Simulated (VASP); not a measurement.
**Adsorption of HI on the (0 0 1) face of WS2**

Aim: how strongly HI binds to the (0 0 1) face of WS2, and how it shifts the vacuum level. The molecule starts over a hollow site, tilted. The start is a cell from a database of measured crystal structures.

Calculated with VASP 6.6.1; LDA, no spin polarisation; plane waves and PAW (S, W), in the first sound run; inputs show where later runs differ.

This is a report of a sequence of runs, with most program output left out.

## 1. Set-up

The cell holds 12 atoms: 8 S and 4 W. Its edges and angles: a = 6.316 Å, b = 6.316 Å, c = 22.501 Å, α = 90.0°, β = 90.0°, γ = 120.0°. It derives from WS2. the (0 0 1) slab of WS2, cut from the database cell. Vacuum lies along c.

## 2. Relaxing the slab

The free atoms relax, while those held by selective dynamics keep their cut positions.

INCAR reads:

```
SYSTEM = WS2
PREC = Normal
ENCUT = 300
EDIFF = 1E-05
NELM = 120
ISMEAR = 0
SIGMA = 0.05
LREAL = Auto
ALGO = Fast
GGA = CA
NBANDS = 48
LORBIT = 11
LWAVE = .FALSE.
LCHARG = .FALSE.
NCORE = 4
IBRION = 2
NSW = 40
ISIF = 2
EDIFFG = -0.03
POTIM = 0.4
MAXMIX = 40
IDIPOL = 3
LDIPOL = .TRUE.
DIPOL = 0.5 0.5 0.408
```

POSCAR reads:

```
WS2
1.0
    6.3160015371      0.0000000000      0.0000000000
   -3.1580007687      5.4698177815      0.0000000000
    0.0000000000      0.0000000000     22.5008553070
S W
8 4
Selective dynamics
Direct
    0.6666666700      0.3333333300      0.3377649400  F F F
    0.6666666700      0.8333333300      0.3377649400  F F F
    0.1666666700      0.3333333300      0.3377649400  F F F
    0.1666666700      0.8333333300      0.3377649400  F F F
    0.6666666700      0.3333333300      0.4768865500  T T T
    0.6666666700      0.8333333300      0.4768865500  T T T
    0.1666666700      0.3333333300      0.4768865500  T T T
    0.1666666700      0.8333333300      0.4768865500  T T T
    0.3333333300      0.1666666700      0.4081611900  T T T
    0.3333333300      0.6666666700      0.4081611900  T T T
    0.8333333300      0.1666666700      0.4081611900  T T T
    0.8333333300      0.6666666700      0.4081611900  T T T
```

KPOINTS reads:

```
Automatic mesh
0
Gamma
3 3 1
0 0 0
```

PAW data sets: S and W (LDA family, release 64).

On the command line:

```sh
> mpirun -np 4 vasp_std
```

Run time: 62 s. Hardware: 4 MPI ranks of Intel Xeon Platinum 8375C at 2.90GHz (Ice Lake), shared host; peak memory 0.59 GiB; 4.1 min of CPU time.

This run has no spin polarisation, although W can carry a moment. The gap is read on the k-mesh alone, so it is an upper bound where the band edges lie off the mesh. The data set W keeps the semicore shell frozen, which is cheaper and a little less accurate. The run keeps the 6 symmetry operations of its start, so it cannot find a distortion of lower symmetry.

Relaxation path:

```
step  energy less that of the first step (eV)  largest force (eV/Å)
   1                                   0.0000                0.6127
   2                                  -0.0238                0.3966
   3                                  -0.0246                0.3382
   4                                  -0.0384                0.2027
   5                                  -0.0464                0.0014
```

The atoms that moved most (Å):

```
atom     dx     dy      dz  length
 W12  0.000  0.000  -0.036   0.036
 W11  0.000  0.000  -0.036   0.036
 W10  0.000  0.000  -0.036   0.036
  W9  0.000  0.000  -0.036   0.036
  S8  0.000  0.000  -0.034   0.034
  S7  0.000  0.000  -0.034   0.034
  S6  0.000  0.000  -0.034   0.034
  S5  0.000  0.000  -0.034   0.034
```

The relaxed structure:

```xyz
12
Lattice="6.3160 0.0000 0.0000 -3.1580 5.4698 0.0000 0.0000 0.0000 22.5009" Properties=species:S:1:pos:R:3
S     3.1580    1.8233    7.6000
S     1.5790    4.5582    7.6000
S     0.0000    1.8233    7.6000
S    -1.5790    4.5582    7.6000
S     3.1580    1.8233   10.6966
S     1.5790    4.5582   10.6966
S     0.0000    1.8233   10.6966
S    -1.5790    4.5582   10.6966
W     1.5790    0.9116    9.1482
W     0.0000    3.6465    9.1482
W     4.7370    0.9116    9.1482
W     3.1580    3.6465    9.1482
```

A gap read on the k-mesh alone can miss the band edges.

Numbers from this step:

- electronic cycles: 53
- electrons: 72
- free energy (TOTEN): -104.8249 eV
- Fermi energy: -2.542 eV
- metallic: no
- dipole moment: 0, 0, 0.001711 e·Å
- gap on the k-mesh: 1.841 eV
- least direct gap on the k-mesh: 1.841 eV

The run ended after 5 ionic steps, 0.046 eV below its first step, once the forces on the free atoms met EDIFFG = -0.03.

## 3. Potential and states of the slab

A static run writes the electrostatic potential without exchange and correlation (LVHAR), which is flat in the vacuum and gives the level to count from. The dipole correction cancels the field that unlike faces would set up across the vacuum.

INCAR reads:

```
SYSTEM = WS2
PREC = Normal
ENCUT = 300
EDIFF = 1E-06
NELM = 120
ISMEAR = 0
SIGMA = 0.05
LREAL = Auto
ALGO = Fast
GGA = CA
NBANDS = 64
LORBIT = 11
LWAVE = .FALSE.
LCHARG = .TRUE.
IDIPOL = 3
LDIPOL = .TRUE.
DIPOL = 0.5 0.5 0.407
LVHAR = .TRUE.
LVACPOTAV = .TRUE.
LELF = .TRUE.
NEDOS = 1500
```

POSCAR reads:

```
WS2
1.0
    6.3160015371      0.0000000000      0.0000000000
   -3.1580007687      5.4698177815      0.0000000000
    0.0000000000      0.0000000000     22.5008553070
S W
8 4
Direct
    0.6666666700      0.3333333300      0.3377649400
    0.6666666700      0.8333333300      0.3377649400
    0.1666666700      0.3333333300      0.3377649400
    0.1666666700      0.8333333300      0.3377649400
    0.6666666700      0.3333333300      0.4753877751
    0.6666666700      0.8333333300      0.4753877751
    0.1666666700      0.3333333300      0.4753877751
    0.1666666700      0.8333333300      0.4753877751
    0.3333333300      0.1666666700      0.4065718406
    0.3333333300      0.6666666700      0.4065718406
    0.8333333300      0.1666666700      0.4065718406
    0.8333333300      0.6666666700      0.4065718406
```

KPOINTS is that of step 2.

On the command line:

```sh
> mpirun -np 4 vasp_std
```

Run time: 44 s. Hardware: 4 MPI ranks; peak memory 0.65 GiB; 2.8 min of CPU time.

This step gave:

* electronic cycles: 26
* free energy (TOTEN): -104.8250 eV
* Fermi energy: -2.579 eV
* dipole moment: 0, 0, -0.005507 e·Å
* vacuum levels: 3.158, 3.187 eV
* ionisation potentials of the upper and lower face: 5.973, 6.002 eV
* electron affinities of the upper and lower face: 4.132, 4.161 eV
* gap on the k-mesh: 1.840 eV
* least direct gap on the k-mesh: 1.840 eV

The density of states has structure finer than the step of the table below, so its rows give means over 1 eV, whole bins alone (the curve runs from -12.0 to 9.59 eV). Peaks (eV: height): total -3.5: 41.1, 2.6: 45.5, 2.9: 48.1, 3.7: 57.4; S p -3.5: 15.3, -2.3: 11.3, -1.9: 15.8, -1.2: 12.1; W s -6.0: 3.99, 5.2: 2.71, 6.4: 5.80, 6.8: 4.26; W p -4.6: 1.74, -2.8: 3.18, -1.2: 2.26, 8.4: 2.47; W d 2.6: 30.0, 2.9: 26.2, 3.4: 29.0, 3.7: 26.0.

Table of density of states by energy, zero at the valence-band top; means over each step; values in states/eV/cell:

```
energy (eV)  total      S p      W s     W p      W d
         -8      0        0        0       0        0
         -7  0.631    0.190    0.106  0.0211   0.0668
         -6   6.07     1.74    0.661   0.157     1.34
         -5   8.26     2.68    0.375   0.342     1.94
         -4   9.79     3.20    0.291   0.389     2.79
         -3   9.25     3.35   0.0959   0.445     2.77
         -2   10.7     4.49   0.0115   0.452     2.77
         -1   9.48     2.82   0.0657   0.519     3.53
          0   1.99    0.294   0.0280  0.0117     1.22
          1      0        0        0       0        0
          2   2.74    0.506   0.0535  0.0276     1.32
          3   16.3     2.38    0.167   0.184     10.1
          4   6.30     1.14   1.5e-5  0.0660     2.84
          5   6.97     1.54    0.248  0.0232     2.86
          6   6.51    0.432    0.637   0.157    0.563
          7   10.3    0.500    0.603   0.223    0.282
          8   6.67    0.319    0.238   0.413    0.212
          9  0.177  0.00797  0.00333  0.0171  0.00309
```

Zero at the Fermi level. Planar average of the electrostatic potential against height:

```
height (Å)  planar average of the electrostatic potential (eV)
         0                                                5.77
         1                                                5.77
         2                                                5.77
         3                                                5.77
         4                                                5.77
         5                                                5.75
         6                                                5.43
         7                                               -2.72
         8                                               -10.7
         9                                               -9.80
        10                                               -6.59
        11                                               -10.7
        12                                                4.86
        13                                                5.70
        14                                                5.74
        15                                                5.74
        16                                                5.74
        17                                                5.74
        18                                                5.74
        19                                                5.74
        20                                                5.74
        21                                                5.77
        22                                                5.77
```

Density of states in the PAW spheres, an atom over height of the layer and energy from the Fermi level.

Ten even steps from '0' (0.00 states/eV) to '9' (1.17 states/eV), each cell a mean:
```
000
000
050
181
181
575
555
464
373
353
494
373
363
595
010
363
141
494
010
000
000
000
```
Columns: height of the layer (Å) from 7.6 to 10.7; rows upwards: energy from the Fermi level (eV) from -7.9 to 0.5.

Electrostatic potential energy in the ca plane at fractional y = 0.333, with atoms of S within 0.2 Å of it. With pseudopotentials it is smooth inside the atoms' cores, unlike the true potential.

Ten even steps from '0' (-74 eV) to '9' (3 eV), each cell a mean:
```
99999999999999999987778999999999999999999999
99999999999999999987778999999999999999999999
99999999999999998888788889999999999999999999
99999999999999754788888646899999999999999999
99999999999998400289986101699999999999999999
99999999999998200179985000599999999999999999
99999999999998500389987201699999999999999999
99999999999999866788888767899999999999999999
99999999999999999987788999999999999999999999
99999999999999999987778999999999999999999999
99999999999999999987778999999999999999999999
99999999999999877888888878999999999999999999
99999999999999621588987313799999999999999999
99999999999998300179985000599999999999999999
99999999999998300279986000599999999999999999
99999999999999732588888424899999999999999999
99999999999999988888888888999999999999999999
```
Columns run along c (16.0 Å, from fractional 0.09 to 0.80 of the cell; values clipped at the 3rd and 97th percentile), rows up along a (6.3 Å). Atoms in or near the plane, at fractional coordinates: S at (0.34, 0.67), S at (0.34, 0.17), S at (0.48, 0.67), S at (0.48, 0.17).

Valence density in the ca plane at fractional y = 0.333, with atoms of S within 0.2 Å of it. It is the smooth field of the valence electrons, not physical close to the nuclei.

Ten even steps from '0' (0.0 e/Å³) to '9' (1.1 e/Å³), each cell a mean:
```
00000000000000012223332221000000000000000000
00000000000000011223332211000000000000000000
00000000000000234333333432100000000000000000
00000000000002578743235887410000000000000000
00000000000014987963237969720000000000000000
00000000000015952963248718830000000000000000
00000000000013888963237979720000000000000000
00000000000001477643235776310000000000000000
00000000000000123333333332100000000000000000
00000000000000011223332211000000000000000000
00000000000000122223332221000000000000000000
00000000000001356543334564210000000000000000
00000000000003789953236988620000000000000000
00000000000015963963248828830000000000000000
00000000000014965963248848830000000000000000
00000000000002689853236998520000000000000000
00000000000001245433334553200000000000000000
```
Columns run along c (16.0 Å, from fractional 0.09 to 0.80 of the cell), rows up along a (6.3 Å). Atoms in or near the plane, at fractional coordinates: S at (0.34, 0.67), S at (0.34, 0.17), S at (0.48, 0.67), S at (0.48, 0.17).

ELF in the ca plane at fractional y = 0.333, with atoms of S within 0.2 Å of it. It is the smooth field of the valence electrons, not physical close to the nuclei.

Ten even steps from '0' (0.00) to '9' (0.95), each cell a mean:
```
00000000000000200012332122123321000000000000
00000000000000000012232122123211000000000000
00000000000000012456665322356665310100000000
00000000000000146899888522588899865100000000
00000000000000268999667622676699987200000000
00000000000000268998447622664499987100000000
00000000000000268999778623687799975100000000
00000000000000245788887422578888743100000000
00000000000000201245554222245553211000000000
00000000000000000001221121112210000000000000
00000000000000000123443222234432100200000000
00000000000000124688887422478887643000000000
00000000000000167999778522687799975100000000
00000000000000268998457622674599987100000000
00000000000000268999557623675699987100000000
00000000000000246899888522688899865200000000
00000000000000123577776322467776531100000000
```
Columns run along c (16.0 Å, from fractional 0.02 to 0.73 of the cell), rows up along a (6.3 Å). Atoms in or near the plane, at fractional coordinates: S at (0.34, 0.67), S at (0.34, 0.17), S at (0.48, 0.67), S at (0.48, 0.17).

The map of layer states is cut here 0.5 eV above the Fermi level, so it leaves out the states above that.

The vacuum level lies 5.97 eV above the highest filled level at the upper face; both faces agree, as the slab has next to no dipole.

The program found no field-free point at its default tolerance, but its printed level agrees with the flat part of the planar average.

## 4. The free molecule

This step: LDA; plane waves and PAW (I, H) (VASP 6.6.1).

System of this step: HI. The cell holds 2 atoms: 1 I and 1 H. Its edges and angles: a = 12.000 Å, b = 12.500 Å, c = 14.000 Å, α = 90.0°, β = 90.0°, γ = 90.0°. Vacuum lies along a, b and c.

The adsorption energy needs the molecule on its own, relaxed in a large box with the same cutoff and functional.

INCAR reads:

```
SYSTEM = HI
PREC = Normal
ENCUT = 300
EDIFF = 1E-05
NELM = 120
ISMEAR = 0
SIGMA = 0.01
LREAL = Auto
ALGO = Fast
GGA = CA
NBANDS = 10
LORBIT = 11
LWAVE = .FALSE.
LCHARG = .FALSE.
NCORE = 4
IBRION = 2
NSW = 40
ISIF = 2
EDIFFG = -0.03
POTIM = 0.4
MAXMIX = 40
ISYM = 0
```

POSCAR reads:

```
HI
1.0
   12.0000000000      0.0000000000      0.0000000000
    0.0000000000     12.5000000000      0.0000000000
    0.0000000000      0.0000000000     14.0000000000
I H
1 1
Direct
    0.4592288300      0.4849341400      0.4510535800
    0.5407711700      0.5150658600      0.5489464200
```

KPOINTS reads:

```
Automatic mesh
0
Gamma
1 1 1
0 0 0
```

The projector-augmented-wave data sets are I and H (LDA family, release 64).

On the command line:

```sh
> mpirun -np 4 vasp_gam
```

Run time: 13 s. Hardware: 4 MPI ranks; peak memory 0.73 GiB; 49 s of CPU time.

Relaxation path:

```
step  energy less that of the first step (eV)  largest force (eV/Å)
   1                                   0.0000                1.5186
   2                                  -0.0810                0.3057
   3                                  -0.0834                0.0109
```

The atoms that moved most (Å):

```
atom      dx      dy      dz  length
  I1   0.029   0.011   0.040   0.051
  H2  -0.029  -0.011  -0.040   0.051
```

Final coordinates:

```xyz
2
Lattice="12.0000 0.0000 0.0000 0.0000 12.5000 0.0000 0.0000 0.0000 14.0000" Properties=species:S:1:pos:R:3
I     5.5396    6.0727    6.3550
H     6.4604    6.4273    7.6450
```

This step gave:

```yaml
electronic_cycles: 34
electrons: 8
free_energy_toten: -4.955 eV
gap_between_the_highest_filled_and_lowest_empty_level: 4.961 eV
```

The run ended after 3 ionic steps, 0.083 eV below its first step, once the forces on the free atoms met EDIFFG = -0.03.

Energy at zero smearing: -4.95510 eV.

## 5. Relaxing the adsorbed molecule

This step: LDA, no spin polarisation; plane waves and PAW (S, W, I, H) (VASP 6.6.1).

System of this step: HW4S8I. The cell holds 14 atoms: 8 S, 4 W, 1 I and 1 H. Cell: a = 6.316 Å, b = 6.316 Å, c = 22.501 Å, α = 90.0°, β = 90.0°, γ = 120.0°. It derives from WS2. HI (tilted) over a hollow site of the (0 0 1) slab of WS2, cut from the database cell. Vacuum lies along c.

The molecule is set on the slab as cut, not on the relaxed one, and relaxes with the free layers. ISYM = 0 lifts the symmetry, but a start on a mirror plane can still stay on it.

INCAR reads:

```
SYSTEM = HW4S8I
PREC = Normal
ENCUT = 300
EDIFF = 1E-05
NELM = 120
ISMEAR = 0
SIGMA = 0.05
LREAL = Auto
ALGO = Fast
GGA = CA
NBANDS = 54
LORBIT = 11
LWAVE = .FALSE.
LCHARG = .FALSE.
NCORE = 4
IBRION = 2
NSW = 70
ISIF = 2
EDIFFG = -0.05
POTIM = 0.4
MAXMIX = 40
IDIPOL = 3
LDIPOL = .TRUE.
DIPOL = 0.5 0.5 0.44
ISYM = 0
```

POSCAR reads:

```
HW4S8I
1.0
    6.3160015371      0.0000000000      0.0000000000
   -3.1580007687      5.4698177815      0.0000000000
    0.0000000000      0.0000000000     22.5008553070
S W I H
8 4 1 1
Selective dynamics
Direct
    0.6666666700      0.3333333300      0.3377649400  F F F
    0.6666666700      0.8333333300      0.3377649400  F F F
    0.1666666700      0.3333333300      0.3377649400  F F F
    0.1666666700      0.8333333300      0.3377649400  F F F
    0.6666666700      0.3333333300      0.4768865500  T T T
    0.6666666700      0.8333333300      0.4768865500  T T T
    0.1666666700      0.3333333300      0.4768865500  T T T
    0.1666666700      0.8333333300      0.4768865500  T T T
    0.3333333300      0.1666666700      0.4081611900  T T T
    0.3333333300      0.6666666700      0.4081611900  T T T
    0.8333333300      0.1666666700      0.4081611900  T T T
    0.8333333300      0.6666666700      0.4081611900  T T T
    0.5000000000      0.5000000000      0.6013262700  T T T
    0.6893547600      0.5688590600      0.6622350600  T T T
```

KPOINTS reads:

```
Automatic mesh
0
Gamma
3 3 1
0 0 0
```

The projector-augmented-wave data sets are S, W, I and H (LDA family, release 64).

On the command line:

```sh
> mpirun -np 4 vasp_std
```

Run time: 6.8 min. Hardware: 4 MPI ranks; peak memory 0.63 GiB.

Step by step (22 of 23):

```
step  energy less that of the first step (eV)  largest force (eV/Å)
   1                                   0.0000                1.5652
   2                                  -0.1103                0.4399
   3                                  -0.1112                0.4255
   4                                  -0.1313                0.3045
   5                                  -0.1347                0.3846
   6                                  -0.1479                0.2101
   7                                  -0.1487                0.2523
   8                                  -0.1516                0.2288
   9                                  -0.1539                0.1990
  10                                  -0.1513                0.3575
  11                                  -0.1541                0.2014
  13                                  -0.1585                0.2089
  14                                  -0.1624                0.2326
  15                                  -0.1603                0.4490
  16                                  -0.1633                0.2535
  17                                  -0.1668                0.2462
  18                                  -0.1718                0.2193
  19                                  -0.1746                0.1542
  20                                  -0.1784                0.1693
  21                                  -0.1806                0.0927
  22                                  -0.1808                0.0844
  23                                  -0.1814                0.0475
```

The atoms that moved most (Å):

```
atom      dx      dy      dz  length
 I13  -0.131  -0.086   0.269   0.311
 W11   0.003   0.002  -0.040   0.040
  S5   0.011  -0.002  -0.035   0.037
  S6   0.003   0.010  -0.035   0.037
 W10   0.003   0.003  -0.032   0.032
 W12   0.002   0.001  -0.032   0.032
  W9   0.004   0.001  -0.031   0.032
  S7   0.002   0.002  -0.029   0.029
```

Final coordinates:

```xyz
14
Lattice="6.3160 0.0000 0.0000 -3.1580 5.4698 0.0000 0.0000 0.0000 22.5009" Properties=species:S:1:pos:R:3
S     3.1580    1.8233    7.6000
S     1.5790    4.5582    7.6000
S     0.0000    1.8233    7.6000
S    -1.5790    4.5582    7.6000
S     3.1691    1.8209   10.6951
S     1.5819    4.5683   10.6953
S     0.0017    1.8252   10.7011
S    -1.5751    4.5603   10.7016
W     1.5826    0.9131    9.1526
W     0.0028    3.6492    9.1518
W     4.7401    0.9134    9.1438
W     3.1598    3.6476    9.1517
I     1.4484    2.6486   13.7992
H     2.5394    3.1098   14.9228
```

Numbers from this step:

```
electronic cycles              : 209
electrons                      : 80
free energy (TOTEN)            : -109.9641 eV
Fermi energy                   : -1.888 eV
dipole moment                  : 0, 0, -0.07934 e·Å
gap on the k-mesh              : 1.783 eV
least direct gap on the k-mesh : 1.838 eV
```

The run ended after 23 ionic steps, 0.181 eV below its first step, once the forces on the free atoms met EDIFFG = -0.05.

VASP counts the dipole in electrons times Å, so a positive number points the physical dipole along −c.

[end of part 1 of 2]

[Lines on the potential files, build, host, timing and source positions are cut from VASP's logs without a mark.]

[Logs are printed without paths, hosts, clocks, repeated set-up lines and the standing remarks that a program may print on its own settings, such as how far it seeks lower states.]

[Hosts, paths, dates, database ids (printed as entryN), source tags and the programs' standing remarks are cut or masked in the printed files.]

[Runs that stopped without an error message from VASP are left out.]

[In band tables of VASP the shares of atoms and orbitals are scaled to a sum of 1 inside the atoms' spheres.]
